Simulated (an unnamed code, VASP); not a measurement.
# MgO: VASP beside the unnamed code

One calculation is typed for both programs; each brings its own data sets and cutoff. How far apart do they land?

Program: the unnamed code. Level of theory: plane waves, with VASP 6.6.1 beside it; band structure at HSE06. Results are calculated unless marked as measured.

## (1) The structure

Symmetry: Fm-3m, No. 225, cubic system. Conventional cell: a = 4.210 Å, b = 4.210 Å, c = 4.210 Å, α = 90.00°, β = 90.00°, γ = 90.00°. Mg has 6 O at 2.11 Å nearest. Nearest to O lie 6 Mg at 2.11 Å. Farther neighbours and most contacts between anions are not listed.

## (2) the unnamed code: band structure, HSE06

The unnamed code runs on its default PAW (the set named soft_2) files.

The same path points are solved in both programs, so levels can be compared one by one.

input.yaml

```yaml
crystal:
  lattice:
    - [0.0, 2.105205, 2.105205]
    - [2.105205, 0.0, 2.105205]
    - [2.105205, 2.105205, 0.0]
  atoms:
    - { symbol: Mg, position: [0.0, 0.0, 0.0] }
    - { symbol: O, position: [0.5, 0.5, 0.5] }
hamiltonian:
  xc: { exchange: pbe, correlation: pbe, exx: { coeff: 0.25, omega: 0.2 } }
  pseudopotentials: { kind: paw }
kpoints:
  mp_grid: { grid: [6, 6, 6] }
  band_path:
    path:
      - [0.0, 0.0, 0.0]
      - [0.5, 0.0, 0.5]
      - [0.5, 0.22222, 0.72222]
      - [0.40278, 0.34722, 0.75]
      - [0.125, 0.125, 0.25]
      - [0.27778, 0.27778, 0.27778]
      - [0.55556, 0.38889, 0.55556]
      - [0.58333, 0.25, 0.66667]
      - [0.5, 0.30556, 0.69444]
      - [0.48611, 0.48611, 0.52778]
      - [0.625, 0.25, 0.625]
      - [0.5, 0.0, 0.5]
    npoints: 1
scf:
  occupations: { method: gaussian, width: 0.03 }
  n_extra_bands: 7
output:
  forces: true
  stress: true
  eigenvalues: true
  write_density: true
  write_potential: true
  elf: true
  volumetric_format: npy
```

On the command line:

```bash
> dft run input.yaml --threads 4 --pin off --max-ram 9216MiB --backend cpu --events-out ev --progress --plain --runs-dir out
```

Numbers of over 12 decimals in the logs are rounded to 6 here.

Log:

```text
Warning: output.stress: scf.convergence.dr2_threshold = 1e-7 eV (the SCF's general default) is looser than the 2e-10 eV advised for a printed stress (1e-10 eV for each atom of the cell: 2). What an SCF threshold leaves in a stress goes as its square root, and in the free energy as the threshold itself, and one threshold admits the most on a small cell: [figures from the program's tests cut] Set scf.convergence.dr2_threshold to 2e-10 eV or tighter. The threshold is an SCF's pass mark: one that does not reach it within its budget of iterations ends unconverged, or closes short of it on a stop that the run arms, and scf.convergence.dr2_threshold's page says what that costs each kind of run
Warning: output.stress: scf.exx.energy_threshold = 1e-6 eV is looser than the 2e-8 eV advised for a stress under a hybrid functional (1e-8 eV for each atom of the cell: 2). Every SCF of the exchange loop can meet its threshold on dr2 while the loop round them stops early: no threshold on dr2 bounds what that leaves in the stress. Set scf.exx.energy_threshold to 2e-8 eV or tighter. The threshold is the loop's pass mark: a loop that does not reach it within its budget of cycles ends unconverged, and scf.exx.energy_threshold's page has the law
scf.n_extra_bands = 7 over 8 filled bands (N_el = 16.0): the run solves 15 bands
Engine: dft, aarch64-unknown-linux-gnu
Pseudopotentials: kind: paw
Pseudopotential: Mg, paw, valence charge 10, recommended cutoff 420 eV (normal), Mg.paw
Pseudopotential: O, paw, valence charge 6, recommended cutoff 420 eV (normal), O.paw
Functional definition: unnamed
  parameter a_1 = 0.25
  parameter omega_1 = 0.2/angstrom
  exchange = pbe_x + (-a_1)*pbe_x_sr(omega_1) + a_1*exact_x_sr(omega_1)
  correlation = pbe_c
Crystal: 2 atoms, lattice volume = 18.660 Å³
Basis set: ecut = 420 eV, 339 PW (Γ), exchange–correlation on 40×40×40 points (8 copies of the dense FFT grid, shifted against one another)
Bands: 15, of which v1, the nominal top of the filled ones, is band 8 counted from 1 (7 counted from 0)
Symmetry: 48 space group operations
Space group: Fm-3m (ITA 225), of the structure as read, at distance tolerance 2.7e-5 Å
k-points: 16 of 216
Non-local potential: Mg, projectors of the file, l = 0: 3, l = 1: 2, l = 2: 1
Non-local potential: O, projectors of the file, l = 0: 2, l = 1: 2, l = 2: 1
PAW form: soft (Blöchl's): semilocal exchange-correlation on the pseudo side does not see the compensation charge
PAW frozen core: Mg, regenerated for the run's functional, and the local potential with it (the file was generated under x = pbe(κ = 0.804, μ = 0.219515), c = pbe(β = 0.066725))
PAW frozen core: O, regenerated for the run's functional, and the local potential with it (the file was generated under x = pbe(κ = 0.804, μ = 0.219515), c = pbe(β = 0.066725))
PAW one-centre angular grid: Mg, 110 points (default); XC on 96 Gauss nodes
PAW one-centre angular grid: O, 110 points (default); XC on 96 Gauss nodes
Initial density: superposition of atomic densities (neutral atoms: chi_scale 0, normalization atom), corrected by the library's trained network
Initial wavefunctions: pseudopotential atomic-orbital guess
Functional: x = pbe(κ = 0.804, μ = 0.219515), c = pbe(β = 0.066725), warm-up for x = pbe(κ = 0.804, μ = 0.219515) + 0.25 (exact − pbe) at short range (hse, ω = 0.2 Å⁻¹), c = pbe(β = 0.066725)
SCF iter   1: F=—  HF=-2494.130482 eV  |F-HF|=—  |Δ(HF+E_count)|=         —  Δρ=6.37e-4  dr2=2.45e-5  ethr=1.77e-3  ⟨swp⟩=2.1  Hψ=1557  notcnv=0
preconditioner: auto → none  [insulator: Δε(μ)=4.752 eV  Ē_g=22.678 eV  σ=0.030 eV  W_gap=1.00  n_scr=8 (ndim 8)  ℏωp=24.3 eV  f_vac=0.000  D(μ)=0.00/eV (n_scr^D=0)]
SCF iter   2: F=-2494.130635 eV  HF=-2494.130596 eV  |F-HF|=3.89e-5  |Δ(HF+E_count)|=   1.15e-4  Δρ=3.01e-4  dr2=4.14e-6  ethr=1.53e-7  ⟨swp⟩=3.1  Hψ=423  notcnv=0  defer=3
SCF 1 stopped early in 2 iterations: F = -2494.130635 eV  dr2 = 4.14e-6
  greatest PAW one-centre occupation: 1.000 electrons in one spin orbital (limit 2), on the Mg atom at site 0 (counted from 0), in its partial waves of l = 0
Initial density: handed on by an earlier stage of this run
Initial wavefunctions: those handed on with the density
Functional: x = pbe(κ = 0.804, μ = 0.219515) + 0.25 (exact − pbe) at short range (hse, ω = 0.2 Å⁻¹), c = pbe(β = 0.066725)
Exchange kernel: α = 0.2500, screened, ω = 0.2000 Å⁻¹, Wigner–Seitz truncation, v(0) = 1118.3123 eV·Å³, q-mesh 6×6×6, nearest image of the exchange supercell L = 17.86 Å, pair-density grid 12×12×12, without the augmentation charges, whose exchange is taken in its separable form by FFT convolution over the k-point mesh (sized by the pseudopotential files, 18×18×18 at the most), smooth part of the exact exchange by density-matrix convolution
Frozen-core exchange: fock
SCF iter   1: F=—  HF=-2494.350864 eV  |F-HF|=—  |Δ(HF+E_count)|=         —  Δρ=7.77e-3  dr2=5.73e-3  ethr=2.59e-7  ⟨swp⟩=6.1  Hψ=1131  notcnv=0
preconditioner: auto → none  [insulator: Δε(μ)=6.482 eV  Ē_g=25.345 eV  σ=0.030 eV  W_gap=1.00  n_scr=8 (ndim 8)  ℏωp=24.3 eV  f_vac=0.000  D(μ)=0.00/eV (n_scr^D=0)]
SCF iter   2: F=—  HF=-2494.348591 eV  |F-HF|=—  |Δ(HF+E_count)|=   2.27e-3  Δρ=3.80e-3  dr2=1.17e-3  ethr=2.59e-7  ⟨swp⟩=3.1  Hψ=497  notcnv=0
SCF iter   3: F=—  HF=-2494.351420 eV  |F-HF|=—  |Δ(HF+E_count)|=   2.83e-3  Δρ=1.46e-3  dr2=4.45e-4  ethr=2.59e-7  ⟨swp⟩=3.9  Hψ=553  notcnv=0
SCF iter   4: F=—  HF=-2494.351309 eV  |F-HF|=—  |Δ(HF+E_count)|=   1.11e-4  Δρ=6.03e-4  dr2=6.32e-5  ethr=2.59e-7  ⟨swp⟩=3.9  Hψ=530  notcnv=0
iter 5 solved again at ethr=3.40e-9 eV; its pass at ethr=2.59e-7 eV (dr2=5.44e-7 eV) is discarded
SCF iter   5: F=—  HF=-2494.351293 eV  |F-HF|=—  |Δ(HF+E_count)|=   1.59e-5  Δρ=8.29e-5  dr2=3.65e-6  ethr=3.40e-9  ⟨swp⟩=3.1  Hψ=894  notcnv=0  defer=1
SCF iter   6: F=-2494.351310 eV  HF=-2494.351314 eV  |F-HF|=3.95e-6  |Δ(HF+E_count)|=   2.08e-5  Δρ=9.58e-5  dr2=1.95e-6  ethr=3.24e-9  ⟨swp⟩=3.2  Hψ=455  notcnv=0  defer=1
SCF 2 stopped early in 6 iterations: F = -2494.351310 eV  dr2 = 1.95e-6
hybrid outer 1: dexx = +3.396e-3 eV, tail = 3.64e-5 eV
Exchange kernel: α = 0.2500, screened, ω = 0.2000 Å⁻¹, Wigner–Seitz truncation, v(0) = 1118.3123 eV·Å³, q-mesh 6×6×6, nearest image of the exchange supercell L = 17.86 Å, pair-density grid 12×12×12, without the augmentation charges, whose exchange is taken in its separable form by FFT convolution over the k-point mesh (sized by the pseudopotential files, 18×18×18 at the most), smooth part of the exact exchange by density-matrix convolution
Frozen-core exchange: fock
SCF iter   1: F=—  HF=-2494.351280 eV  |F-HF|=—  |Δ(HF+E_count)|=         —  Δρ=7.47e-5  dr2=9.04e-7  ethr=1.14e-6  ⟨swp⟩=2.2  Hψ=484  notcnv=0
preconditioner: auto → none  [insulator: Δε(μ)=6.520 eV  Ē_g=25.330 eV  σ=0.030 eV  W_gap=1.00  n_scr=8 (ndim 8)  ℏωp=24.3 eV  f_vac=0.000  D(μ)=0.00/eV (n_scr^D=0)]
SCF iter   2: F=—  HF=-2494.351280 eV  |F-HF|=—  |Δ(HF+E_count)|=   3.02e-7  Δρ=1.56e-5  dr2=3.81e-8  ethr=5.49e-9  ⟨swp⟩=3.1  Hψ=467  notcnv=0
SCF iter   3: F=—  HF=-2494.351280 eV  |F-HF|=—  |Δ(HF+E_count)|=   1.53e-7  Δρ=1.16e-5  dr2=1.95e-8  ethr=8.28e-11  ⟨swp⟩=3.8  Hψ=635  notcnv=0
SCF iter   4: F=-2494.351280 eV  HF=-2494.351280 eV  |F-HF|=8.19e-12  |Δ(HF+E_count)|=   6.45e-9  Δρ=6.37e-7  dr2=2.20e-10  ethr=8.28e-11  ⟨swp⟩=3.0  Hψ=417  notcnv=0
SCF 3 converged in 4 iterations: F = -2494.351280 eV  dr2 = 2.20e-10
  Residual-converged pass: ⟨swp⟩=2.8  Hψ=381  notcnv=0  max |occ|·‖R‖ = 2.4e-6 eV (tolerance 2.4e-6 eV)  dr2=2.19e-10  dr2_onsite=1.17e-11  max |Δocc| = 0.0e0
hybrid outer 2: dexx = +1.236e-7 eV, tail = 8.83e-9 eV, Δε = 3.55e-3 eV (about 1.23e-4 eV left of the loop's levels)
NSCF: frozen V_eff on 12 k-points
hybrid SCF converged: 2 outer / 10 inner (+2 warm-up), last move |dexx| = 1.24e-7 eV, tail = 8.83e-9 eV
Stability not checked: this state was not tested for a lower state beside it, because the functional holds exact exchange (a hybrid, or Hartree-Fock), whose exchange loop this test does not read (fock_operator; see scf.lower_state_search)
Free energy (F): -2494.351280 eV
Frozen-core exchange: fock
Harris-Foulkes:  -2494.351280 eV  (|F-HF|=8.19e-12)
Internal energy: -2494.351280 eV  (E = F + TS)
E sigma→0 (E₀):  -2494.351280 eV
Fermi energy:    10.141755 eV
--- Per-component energies (eV) ---
  E_band       = -339.995415
  E_kinetic    = 256.869837
  E_local      = -1602.012732  (includes V_loc(G=0)·N_el)
  E_nonlocal   = 141.082093
  E_hartree    = 555.061602
  E_xc         = -84.751862
  E_vxc        = -107.643464  (∫ρ·V_xc dr)
  E_exx        = -71.748754  (= α·E_x^exact, valence–valence)
  E_paw        = -398.919818  (= ΣΔE_a)
  E_vpaw       = 5.080673  (= ΣTr[D̂ρ^β])
  E_aug_tail   = 0.002497  (compensation charges beyond the density's cutoff)
  E_ewald      = -1289.872589
  E_core_change = -0.061555  (= ΣΔE_core)
  E_smearing   = -0.000000  (= −TS)
  E_closure    = 0.000000  (closes the sum)
  Σ components = -2494.351280   (vs F -2494.351280, Δ=4.55e-13)
--- Forces (eV/Å), atoms counted from 1 ---
  atom   1  Mg    -0.00000000     0.00000000    -0.00000000
  atom   2  O      0.00000000    -0.00000000     0.00000000
  max |Σ_I F_I| component: 1.93e-29 eV/Å
--- Stress (GPa, compression-positive) ---
       -1.074700      -0.000000       0.000000
        0.000000      -1.074700       0.000000
       -0.000000      -0.000000      -1.074700
  P = ⅓ Tr σ = -1.0747 GPa (-10.747 kbar)
--- Band table (eV; the first three rows and the last of 16) ---
  k-point 0: bands = [... 4 lower, -11.9397, 6.8822, 6.8822, 6.8822, 13.4012, 24.6987, 24.6987, 24.6987, ... 3 higher]
  k-point 1: bands = [... 4 lower, -11.6323, 5.3224, 6.6923, 6.6923, 14.8630, 22.3311, 25.3101, 25.3101, ... 3 higher]
  k-point 2: bands = [... 4 lower, -10.9454, 2.9882, 6.3372, 6.3372, 16.4262, 21.3515, 25.5748, 25.5748, ... 3 higher]
  k-point 15: bands = [... 4 lower, -10.2709, 3.0888, 4.4899, 5.0942, 19.3435, 20.3853, 21.5611, 25.6855, ... 3 higher]
```

Elapsed: 16 s, on 4 threads of Arm Neoverse N1, shared host; peak memory 0.54 GiB.

[end of part 1 of 2]

[Lines on the potential files, build, host, timing and source positions are cut from VASP's logs without a mark.]

[Logs are printed without paths, hosts, clocks, repeated set-up lines and the standing remarks that a program may print on its own settings, such as how far it seeks lower states.]

[Hosts, paths, dates, database ids (printed as entryN), source tags and the programs' standing remarks are cut or masked in the printed files.]
